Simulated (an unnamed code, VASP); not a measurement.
# BaTiO3 in two plane-wave programs, part 2 of 3

Wanted: the spread between two codes on one cell, functional and k mesh. The cell is taken from a series of runs on this material, whose earlier steps may have relaxed, scaled, displaced or heated it; both programs get it as it stands.

VASP 6.6.1 and the unnamed code.

So far: Set-up; VASP: zone-centre phonons, PBEsol.

## (2) VASP: zone-centre phonons, PBEsol (continued)

Level of this step: PBEsol, no spin polarisation; plane waves and PAW (O, Ti_sv, Ba_sv) (VASP).

From OUTCAR (step 2):

```text
ion  position               nearest neighbor table
   1  0.500  0.500  0.034-   4 1.82   4 2.28   5 2.81   5 2.81   5 2.81   5 2.81
   2  0.500  0.000  0.519-   4 1.99   4 1.99   5 2.78   5 2.78   5 2.93   5 2.93
   3  0.000  0.500  0.519-   4 1.99   4 1.99   5 2.78   5 2.78   5 2.93   5 2.93
   4  0.500  0.500  0.478-   1 1.82   2 1.99   3 1.99   2 1.99   3 1.99   1 2.28   5 3.44   5 3.44
                             5 3.44   5 3.44   5 3.52   5 3.52   5 3.52   5 3.52
   5  0.000  0.000  0.994-   2 2.78   3 2.78   3 2.78   2 2.78   1 2.81   1 2.81   1 2.81   1 2.81
                             2 2.93   3 2.93   3 2.93   2 2.93   4 3.44   4 3.44   4 3.44   4 3.44

  LATTYP: Found a simple tetragonal cell.
 ALAT       =     3.9651944559
 C/A-ratio  =     1.0355989411

 Subroutine GETGRP returns: Found  8 space group operations
 (whereof  8 operations were pure point group operations)

The static configuration has the point symmetry C_4v.

 Found     75 irreducible k-points:

   k-points           NKPTS =     75   k-points in BZ     NKDIM =     75   number of bands    NBANDS=     26

   dimension x,y,z NGX =    32 NGY =   32 NGZ =   36
   dimension x,y,z NGXF=    64 NGYF=   64 NGZF=   72

   ENCUT  =  600.0 eV  44.10 Ry    6.64 a.u.   7.92  7.92  8.20*2*pi/ulx,y,z

   NELECT =      40.0000    total number of electrons

 k-points in reciprocal lattice and weights: Automatic mesh
   0.00000000  0.00000000  0.00000000       0.002
   0.12500000  0.00000000  0.00000000       0.008
   0.25000000  0.00000000  0.00000000       0.008
   0.37500000  0.00000000  0.00000000       0.008
   0.50000000  0.00000000  0.00000000       0.004
   0.12500000  0.12500000  0.00000000       0.008
   0.25000000  0.12500000  0.00000000       0.016
   0.37500000  0.12500000  0.00000000       0.016
   0.50000000  0.12500000  0.00000000       0.008
[...]
2     0.00000     2.71769    -0.00000
    3     0.00000     0.00000     2.86034

 Eigenvectors and eigenvalues of the dynamical matrix
 ----------------------------------------------------

   1 f  =   16.417690 THz   103.155387 2PiTHz  547.635182 cm-1    67.898078 meV
             X         Y         Z           dx          dy          dz
      1.982597  1.982597  0.138362     0.000000   -0.000000    0.902905
      1.982597  0.000000  2.129757     0.000000    0.000000   -0.258664
      0.000000  1.982597  2.129757    -0.000000   -0.000000   -0.258664
      1.982597  1.982597  1.961954    -0.000000    0.000000   -0.225714
      0.000000  0.000000  4.082621    -0.000000   -0.000000    0.001188

   2 f  =   13.876948 THz    87.191436 2PiTHz  462.885163 cm-1    57.390420 meV
             X         Y         Z           dx          dy          dz
      1.982597  1.982597  0.138362     0.427539   -0.084615   -0.000000
      1.982597  0.000000  2.129757     0.502930    0.140854    0.000000
      0.000000  1.982597  2.129757    -0.711701   -0.099536   -0.000000
      1.982597  1.982597  1.961954    -0.141337    0.027972    0.000000
      0.000000  0.000000  4.082621     0.009194   -0.001820    0.000000

   3 f  =   13.876948 THz    87.191436 2PiTHz  462.885163 cm-1    57.390420 meV
             X         Y         Z           dx          dy          dz
      1.982597  1.982597  0.138362     0.084615    0.427539    0.000000
      1.982597  0.000000  2.129757     0.099536   -0.711701    0.000000
      0.000000  1.982597  2.129757    -0.140854    0.502930   -0.000000
      1.982597  1.982597  1.961954    -0.027972   -0.141337   -0.000000
      0.000000  0.000000  4.082621     0.001820    0.009194    0.000000

   4 f  =   10.524715 THz    66.128737 2PiTHz  351.066718 cm-1    43.526706 meV
             X         Y         Z           dx          dy          dz
      1.982597  1.982597  0.138362     0.000000    0.000000   -0.100436
      1.982597  0.000000  2.129757     0.000000    0.000000   -0.487494
      0.000000  1.982597  2.129757     0.000000    0.000000   -0.487494
      1.982597  1.982597  1.961954     0.000000    0.000000    0.715267
      0.000000  0.000000  4.082621    -0.000000   -0.000000   -0.054813

   5 f  =    8.837444 THz    55.527299 2PiTHz  294.785406 cm-1    36.548716 meV
             X         Y         Z           dx          dy          dz
      1.982597  1.982597  0.138362    -0.563981   -0.531913   -0.000000
      1.982597  0.000000  2.129757     0.456835   -0.021866    0.000000
      0.000000  1.982597  2.129757    -0.023184    0.430859   -0.000000
      1.982597  1.982597  1.961954     0.037767    0.035620    0.000000
      0.000000  0.000000  4.082621     0.022361    0.021090   -0.000000

   6 f  =    8.837444 THz    55.527299 2PiTHz  294.785406 cm-1    36.548716 meV
             X         Y         Z           dx          dy          dz
      1.982597  1.982597  0.138362    -0.531913    0.563981   -0.000000
      1.982597  0.000000  2.129757     0.430859    0.023184    0.000000
      0.000000  1.982597  2.129757    -0.021866   -0.456835   -0.000000
      1.982597  1.982597  1.961954     0.035620   -0.037767    0.000000
      0.000000  0.000000  4.082621     0.021090   -0.022361   -0.000000

   7 f  =    8.579099 THz    53.904067 2PiTHz  286.167931 cm-1    35.480286 meV
             X         Y         Z           dx          dy          dz
      1.982597  1.982597  0.138362     0.000000   -0.000000    0.000000
      1.982597  0.000000  2.129757    -0.000000   -0.000000    0.707107
      0.000000  1.982597  2.129757     0.000000    0.000000   -0.707107
      1.982597  1.982597  1.961954    -0.000000    0.000000   -0.000000
      0.000000  0.000000  4.082621    -0.000000   -0.000000    0.000000

   8 f  =    5.201013 THz    32.678928 2PiTHz  173.487120 cm-1    21.509652 meV
             X         Y         Z           dx          dy          dz
      1.982597  1.982597  0.138362     0.188939    0.207988   -0.000000
      1.982597  0.000000  2.129757     0.234050    0.220335   -0.000000
      0.000000  1.982597  2.129757     0.200155    0.257648   -0.000000
      1.982597  1.982597  1.961954     0.368449    0.405597   -0.000000
      0.000000  0.000000  4.082621    -0.431073   -0.474535    0.000000

   9 f  =    5.201013 THz    32.678928 2PiTHz  173.487120 cm-1    21.509652 meV
             X         Y         Z           dx          dy          dz
      1.982597  1.982597  0.138362    -0.207988    0.188939    0.000000
      1.982597  0.000000  2.129757    -0.257648    0.200155    0.000000
      0.000000  1.982597  2.129757    -0.220335    0.234050    0.000000
      1.982597  1.982597  1.961954    -0.405597    0.368449    0.000000
      0.000000  0.000000  4.082621     0.474535   -0.431073   -0.000000

  10 f  =    4.958608 THz    31.155852 2PiTHz  165.401355 cm-1    20.507145 meV
             X         Y         Z           dx          dy          dz
      1.982597  1.982597  0.138362    -0.000000   -0.000000   -0.325147
      1.982597  0.000000  2.129757    -0.000000   -0.000000   -0.355846
      0.000000  1.982597  2.129757    -0.000000   -0.000000   -0.355846
      1.982597  1.982597  1.961954    -0.000000   -0.000000   -0.481705
      0.000000  0.000000  4.082621     0.000000    0.000000    0.639521

  11 f/i=    0.006063 THz     0.038096 2PiTHz    0.202247 cm-1     0.025075 meV
             X         Y         Z           dx          dy          dz
      1.982597  1.982597  0.138362    -0.103868    0.240479    0.000000
      1.982597  0.000000  2.129757    -0.103724    0.240425    0.000000
      0.000000  1.982597  2.129757    -0.103845    0.240145    0.000000
      1.982597  1.982597  1.961954    -0.180152    0.417092    0.000000
      0.000000  0.000000  4.082621    -0.304040    0.703921    0.000000

  12 f/i=    0.006063 THz     0.038096 2PiTHz    0.202247 cm-1     0.025075 meV
             X         Y         Z           dx          dy          dz
      1.982597  1.982597  0.138362     0.240479    0.103868    0.000000
      1.982597  0.000000  2.129757     0.240145    0.103845    0.000000
      0.000000  1.982597  2.129757     0.240425    0.103724    0.000000
      1.982597  1.982597  1.961954     0.417092    0.180152    0.000000
      0.000000  0.000000  4.082621     0.703921    0.304040    0.000000

  13 f/i=    0.008348 THz     0.052450 2PiTHz    0.278448 cm-1     0.034523 meV
             X         Y         Z           dx          dy          dz
      1.982597  1.982597  0.138362    -0.000000   -0.000000    0.262593
      1.982597  0.000000  2.129757    -0.000000   -0.000000    0.262328
      0.000000  1.982597  2.129757    -0.000000   -0.000000    0.262328
      1.982597  1.982597  1.961954    -0.000000   -0.000000    0.453218
      0.000000  0.000000  4.082621    -0.000000   -0.000000    0.766816

  14 f/i=    3.053640 THz    19.186584 2PiTHz  101.858454 cm-1    12.628833 meV
             X         Y         Z           dx          dy          dz
      1.982597  1.982597  0.138362     0.200673    0.145600    0.000000
      1.982597  0.000000  2.129757     0.316831    0.329825   -0.000000
      0.000000  1.982597  2.129757     0.454580    0.229879    0.000000
      1.982597  1.982597  1.961954    -0.554812   -0.402549    0.000000
      0.000000  0.000000  4.082621    -0.003165   -0.002296   -0.000000

  15 f/i=    3.053640 THz    19.186584 2PiTHz  101.858454 cm-1    12.628833 meV
             X         Y         Z           dx          dy          dz
      1.982597  1.982597  0.138362     0.145600   -0.200673   -0.000000
      1.982597  0.000000  2.129757     0.229879   -0.454580   -0.000000
      0.000000  1.982597  2.129757     0.329825   -0.316831    0.000000
      1.982597  1.982597  1.961954    -0.402549    0.554812    0.000000
      0.000000  0.000000  4.082621    -0.002296    0.003165    0.000000

 MACROSCOPIC STATIC DIELECTRIC TENSOR IONIC CONTRIBUTION
 ------------------------------------------------------
           0.945190     0.000000     0.000000
           0.000000     0.945190    -0.000000
           0.000000    -0.000000    16.124921
 ------------------------------------------------------

 ELASTIC MODULI CONTR FROM IONIC RELAXATION (kBar)
 Direction    XX          YY          ZZ          XY          YZ          ZX
 --------------------------------------------------------------------------------
 XX         -95.7640     43.7888   -170.2683      0.0000     -0.0000     -0.0000
 YY          43.7888    -95.7640   -170.2683      0.0000      0.0000      0.0000
 ZZ        -170.2683   -170.2683  -1752.8145      0.0000      0.0000     -0.0000
 XY           0.0000      0.0000      0.0000      0.0000      0.0000      0.0000
 YZ          -0.0000      0.0000      0.0000      0.0000    -20.0209     -0.0000
 ZX          -0.0000      0.0000     -0.0000      0.0000     -0.0000    -13.1970
 --------------------------------------------------------------------------------

 PIEZOELECTRIC TENSOR IONIC CONTR  for field in x, y, z        (C/m^2)
          XX          YY          ZZ          XY          YZ          ZX
  --------------------------------------------------------------------------------
  x    -0.00000     0.00000    -0.00000     0.00000    -0.00000    -0.02671
  y    -0.00000     0.00000     0.00000     0.00000    -0.02061    -0.00000
  z    -0.29723    -0.29723    -4.10545     0.00000     0.00000    -0.00000
```

This run has no spin polarisation, so a moment on Ti, if there is one, isn't seen. The gap is read on the k-mesh alone, so it is an upper bound where the band edges lie off the mesh. Energies printed during the response cycles are not total energies of the cell. The dielectric response converges more slowly with the mesh than energies do, so tensor and charges may still move on a finer one. With imaginary modes the cell is no minimum, so the ionic parts of its dielectric, piezoelectric and elastic tensors have no meaning. Harder data sets than Ba_sv exist (the GW ones), and pressures, volumes and forces can shift noticeably with them. The PAW data sets were made with PBE, which is usual practice but a small mismatch for other functionals.

(Continued in part 3 of 3.)

[Lines on the potential files, build, host, timing and source positions are cut from VASP's logs without a mark.]

[Logs are printed without paths, hosts, clocks, repeated set-up lines and the standing remarks that a program may print on its own settings, such as how far it seeks lower states.]

[Hosts, paths, dates, database ids (printed as entryN), source tags and the programs' standing remarks are cut or masked in the printed files.]

[VASP runs that did not converge can be left out without a line of their own.]
